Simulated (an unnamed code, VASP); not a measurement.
# MoSe2: VASP beside the unnamed code, part 2 of 2

One calculation is typed for both programs; each brings its own data sets. How far apart do they land? The structure shown is the start of the unnamed-code relaxation below; VASP solves that cell, so the two are compared at the walk's first step.

VASP 6.6.1 and the unnamed code.

So far. Step 3 (VASP: single point, LDA, start cell, pair 1): The run ends at a pressure of 5.08 GPa, with forces up to 0.59 eV/Å.

### 6. VASP: single point, LDA, start cell, pair 2

Level of this step: LDA, no spin polarisation; plane waves and PAW (Mo_sv, Se) (VASP).

The same cell, functional (in two slightly different forms) and mesh now go to VASP, with its own data sets.

File INCAR:

```
SYSTEM = MoSe2
PREC = Accurate
ENCUT = 400
EDIFF = 1E-06
NELM = 120
ISMEAR = 0
SIGMA = 0.01
LREAL = .FALSE.
ALGO = Normal
GGA = CA
NBANDS = 32
LASPH = .TRUE.
LORBIT = 11
LWAVE = .FALSE.
LCHARG = .FALSE.
ISIF = 2
GGA_COMPAT = .FALSE.
EFERMI = MIDGAP
KPAR = 2
```

File POSCAR:

```
MoSe2
1.0
    3.2318350000      0.0000000000      0.0000000000
   -1.6159180000      2.7988520000      0.0000000000
    0.0000000000      0.0000000000     12.6781470000
Mo Se
2 4
Direct
    0.3333333769      0.6666665476      0.2500000197
    0.6666669325      0.3333334524      0.7499999803
    0.3333333769      0.6666665476      0.6199372826
    0.6666669325      0.3333334524      0.1199373221
    0.3333333769      0.6666665476      0.8800626779
    0.6666669325      0.3333334524      0.3800626385
```

File KPOINTS:

```
Automatic mesh
0
Gamma
9 9 2
0 0 0
```

The projector-augmented-wave data sets are Mo_sv and Se (LDA family, release 64).

The run is started by

```sh
mpirun -np 2 vasp_std
```

Numbers of over 12 decimals in the logs are rounded to 6 here.

Log:

```text
[... set-up lines as in an earlier step ...]
 entering main loop
       N       E                     dE             d eps       ncg     rms          rms(c)
DAV:   1     0.397178976026E+03    0.39718E+03   -0.25479E+04  1736   0.125E+03
DAV:   2    -0.241470858509E+02   -0.42133E+03   -0.40992E+03  1848   0.359E+02
DAV:   3    -0.468009745534E+02   -0.22654E+02   -0.22188E+02  1952   0.716E+01
DAV:   4    -0.471960583191E+02   -0.39508E+00   -0.39442E+00  1816   0.941E+00
[...]
DAV:  12    -0.452458104365E+02    0.14689E-04   -0.74352E-05  1912   0.469E-02    0.235E-02
DAV:  13    -0.452458091731E+02    0.12634E-05   -0.31763E-05  1840   0.297E-02    0.130E-02
DAV:  14    -0.452458088236E+02    0.34950E-06   -0.32317E-06  1504   0.109E-02
   1 F= -.45245809E+02 E0= -.45245809E+02  d E =0.000000E+00
```

Parts of OUTCAR (step 6):

```text
  Total        1.7401177      1.7401187      2.1647109     -0.0000003      0.0000000      0.0000000
  in kB       24.3110838     24.3110975     30.2430505     -0.0000043      0.0000000      0.0000000
  external PRESSURE =      26.2884106 kB  Pullay stress =       0.0000000 kB

 POSITION                                       TOTAL-FORCE (eV/Angst)
 -----------------------------------------------------------------------------------
     -0.00000      1.86590      3.16954         0.000000      0.000000     -0.000000
      1.61592      0.93295      9.50861        -0.000000     -0.000000      0.000000
     -0.00000      1.86590      7.85966         0.000000      0.000000     -0.326346
      1.61592      0.93295      1.52058        -0.000000     -0.000000     -0.326346
     -0.00000      1.86590     11.15756         0.000000      0.000000      0.326346
      1.61592      0.93295      4.81849         0.000000     -0.000000      0.326346
 -----------------------------------------------------------------------------------
    total drift:                               -0.001314     -0.000091      0.000496

  FREE ENERGIE OF THE ION-ELECTRON SYSTEM (eV)
  ---------------------------------------------------
  free  energy   TOTEN  =       -45.2458088236 eV

  energy  without entropy=      -45.2458088236  energy(sigma->0) =      -45.24580882

[... 1 part as in an earlier step ...]

[... 2 further parts left out ...]
[key lines of the parts left out:]
E-fermi :   7.5355
```

The run ends at a pressure of 2.63 GPa, with forces up to 0.33 eV/Å.

### 7. Side by side

What differs besides the data sets and the points named for the pairs above, as far as they apply: the data sets hold 92 valence electrons in the unnamed code (on its PAW soft_1 files) and 52 in VASP. Total energies have different zeros and are not compared.

Forces (eV/Å; atoms numbered as in POSCAR):

```tsv
atom	unnamed code x, y, z	VASP x, y, z
Mo1	0.000, 0.000, 0.000	0.000, 0.000, 0.000
Mo2	0.000, 0.000, 0.000	0.000, 0.000, 0.000
Se3	0.000, 0.000, -0.243	0.000, 0.000, -0.326
Se4	0.000, 0.000, -0.243	0.000, 0.000, -0.326
Se5	0.000, 0.000, 0.243	0.000, 0.000, 0.326
Se6	0.000, 0.000, 0.243	0.000, 0.000, 0.326
```

The forces differ by 39 meV/Å r.m.s., which is 25.5 % of the r.m.s. force of 0.154 eV/Å (both taken over all components).

### 8. The unnamed code: relaxation, LDA

The two programs are compared at the cell with which this relaxation starts, whose forces are those of its first step. The cell compared in this pair holds 118.17 Å³, against 114.68 Å³ for the pair before.

The structure compared here is the start of the unnamed-code relaxation; VASP solves that cell, so the two are compared at the walk's first step.

File input.yaml:

```yaml
crystal:
  lattice:
    - [3.2643183781, 0.0, 0.0]
    - [-1.632159189, 2.8269826414, 0.0]
    - [0.0, 0.0, 12.8055737878]
  atoms:
    - { symbol: Mo, position: [0.3333333333, 0.6666666667, 0.25] }
    - { symbol: Mo, position: [0.6666666667, 0.3333333333, 0.75] }
    - { symbol: Se, position: [0.3333333333, 0.6666666667, 0.6199373251] }
    - { symbol: Se, position: [0.6666666667, 0.3333333333, 0.1199373251] }
    - { symbol: Se, position: [0.3333333333, 0.6666666667, 0.8800626749] }
    - { symbol: Se, position: [0.6666666667, 0.3333333333, 0.3800626749] }
kpoints:
  mp_grid: { grid: [9, 9, 2] }
hamiltonian:
  xc: lda
  pseudopotentials: { kind: paw, paw: { folder: soft_1 }, xc_functional: pbe }
scf:
  occupations: { method: fixed }
  lower_state_search: "off"
output:
  forces: true
  stress: true
  eigenvalues: true
relax:
  adjacent_minimum: "off"
  f_tol: 0.001
  max_steps: 60
  cell: { stress_tol: 0.01, fix: [volume] }
```

The run is started by

```sh
dft run input.yaml --threads 18 --pin off --max-ram 92160MiB --backend cuda --events-out ev --progress --plain --runs-dir out
```

Log:

```text
[...]
Crystal: 6 atoms, lattice volume = 118.172 Å³
Basis set: ecut = 420 eV, 2347 PW (Γ)
Bands: 56, of which v1, the nominal top of the filled ones, is band 46 counted from 1 (45 counted from 0)
Symmetry: 24 space group operations
[...]
k-points: 24 of 162
[...]
- [3.254047, -2.8776710145588716e-11, 0.0]
    - [-1.627023, 2.818087, 0.0]
    - [0.0, 0.0, 12.886546]
  atoms:
    - { symbol: Mo, position: [0.333333, 0.666667, 0.250000] }
    - { symbol: Mo, position: [0.666667, 0.333333, 0.750000] }
    - { symbol: Se, position: [0.333333, 0.666667, 0.621463] }
    - { symbol: Se, position: [0.666667, 0.333333, 0.121463] }
    - { symbol: Se, position: [0.333333, 0.666667, 0.878537] }
    - { symbol: Se, position: [0.666667, 0.333333, 0.378537] }
[key lines of the parts left out:]
SCF converged after 7 iterations
Free energy (F): -31223.204963 eV
Fermi energy:    12.186674 eV
P = ⅓ Tr σ = -0.5626 GPa (-5.626 kbar)
```

It took 4.3 s on 1 × NVIDIA GB200 with 18 threads of Arm Neoverse V2, shared host; peak memory 1.2 GiB.

### 9. VASP: single point, LDA, start cell, pair 3

The same cell, functional (in two slightly different forms) and mesh now go to VASP, with its own data sets.

INCAR is that of step 6.

File POSCAR:

```
MoSe2
1.0
    3.2643180000      0.0000000000      0.0000000000
   -1.6321590000      2.8269830000      0.0000000000
    0.0000000000      0.0000000000     12.8055740000
Mo Se
2 4
Direct
    0.3333332744      0.6666665488      0.2499999610
    0.6666667256      0.3333334512      0.7499999610
    0.3333332744      0.6666665488      0.6199373023
    0.6666667256      0.3333334512      0.1199373023
    0.3333332744      0.6666665488      0.8800626977
    0.6666667256      0.3333334512      0.3800626977
```

KPOINTS is that of step 6.

The run is started by

```sh
mpirun -np 2 vasp_std
```

Log:

```text
[... set-up lines as in an earlier step ...]
 entering main loop
       N       E                     dE             d eps       ncg     rms          rms(c)
DAV:   1     0.388503602686E+03    0.38850E+03   -0.25383E+04  1752   0.124E+03
DAV:   2    -0.249810152157E+02   -0.41348E+03   -0.40254E+03  1848   0.353E+02
DAV:   3    -0.469038229063E+02   -0.21923E+02   -0.21734E+02  1952   0.701E+01
DAV:   4    -0.473094263829E+02   -0.40560E+00   -0.40489E+00  1824   0.909E+00
[...]
DAV:  12    -0.452603517980E+02    0.11033E-04   -0.65171E-05  1912   0.419E-02    0.237E-02
DAV:  13    -0.452603498416E+02    0.19564E-05   -0.46581E-05  2000   0.374E-02    0.151E-02
DAV:  14    -0.452603489519E+02    0.88976E-06   -0.60728E-06  1680   0.150E-02
   1 F= -.45260349E+02 E0= -.45260349E+02  d E =0.000000E+00
```

OUTCAR, selected parts (step 9):

```text
  Total       -1.2142861     -1.2142867     -1.3556770      0.0000000      0.0000000      0.0000000
  in kB      -16.4633005    -16.4633085    -18.3802789      0.0000000      0.0000000      0.0000000
  external PRESSURE =     -17.1022960 kB  Pullay stress =       0.0000000 kB

 POSITION                                       TOTAL-FORCE (eV/Angst)
 -----------------------------------------------------------------------------------
     -0.00000      1.88466      3.20139        -0.000000      0.000000     -0.000000
      1.63216      0.94233      9.60418        -0.000000     -0.000000     -0.000000
     -0.00000      1.88466      7.93865         0.000000     -0.000000      0.152244
      1.63216      0.94233      1.53587         0.000000      0.000000      0.152244
     -0.00000      1.88466     11.26971         0.000000     -0.000000     -0.152244
      1.63216      0.94233      4.86692         0.000000      0.000000     -0.152244
 -----------------------------------------------------------------------------------
    total drift:                               -0.000000     -0.000714      0.000667

  FREE ENERGIE OF THE ION-ELECTRON SYSTEM (eV)
  ---------------------------------------------------
  free  energy   TOTEN  =       -45.2603489519 eV

  energy  without entropy=      -45.2603489519  energy(sigma->0) =      -45.26034895

[... 1 part as in an earlier step ...]

[... 2 further parts left out ...]
[key lines of the parts left out:]
E-fermi :   7.1442
```

The run ends at a pressure of -1.71 GPa, with forces up to 0.15 eV/Å.

### 10. Comparison

What differs besides the data sets and the points named for the pairs above, as far as they apply: the data sets hold 92 valence electrons in the unnamed code (on its PAW soft_1 files) and 52 in VASP. Total energies have different zeros and are not compared.

Forces (eV/Å; atoms numbered as in POSCAR):

```tsv
atom	unnamed code x, y, z	VASP x, y, z
Mo1	0.000, 0.000, 0.000	0.000, 0.000, 0.000
Mo2	0.000, 0.000, 0.000	0.000, 0.000, 0.000
Se3	0.000, 0.000, 0.229	0.000, 0.000, 0.152
Se4	0.000, 0.000, 0.229	0.000, 0.000, 0.152
Se5	0.000, 0.000, -0.229	0.000, 0.000, -0.152
Se6	0.000, 0.000, -0.229	0.000, 0.000, -0.152
```

The forces differ by 36 meV/Å r.m.s., which is 50.1 % of the r.m.s. force of 0.072 eV/Å (both taken over all components).

### 11. What came out

```yaml
r_m_s_force_difference_single_point_lda_start_cell_pair_1: 15 % of the r.m.s. force
r_m_s_force_difference_single_point_lda_start_cell_pair_2: 39 meV/Å
r_m_s_force_difference_single_point_lda_start_cell_pair_3: 36 meV/Å
```

The r.m.s. force difference is 15 % of the r.m.s. force (single point, LDA, start cell, pair 1), beyond the 3 % picked in this series as the mark of a large difference. The data sets hold unlike numbers of valence electrons (92 in the unnamed code and 52 in VASP), so part of the differences may come from the potentials. What causes the difference of the single point, LDA, start cell, pair 1 pair stays open here. What causes the difference of the single point, LDA, start cell, pair 2 pair stays open here. What causes the difference of the single point, LDA, start cell, pair 3 pair stays open here. 7 further pairs of this series are not shown here. Such differences can come from data sets, numerical settings and the points named under the comparisons, not from the functional's error against experiment.

[Lines on the potential files, build, host, timing and source positions are cut from VASP's logs without a mark.]

[Logs are printed without paths, hosts, clocks, repeated set-up lines and the standing remarks that a program may print on its own settings, such as how far it seeks lower states.]

[Hosts, paths, dates, database ids (printed as entryN), source tags and the programs' standing remarks are cut or masked in the printed files.]

[VASP runs that did not converge can be left out without a line of their own.]
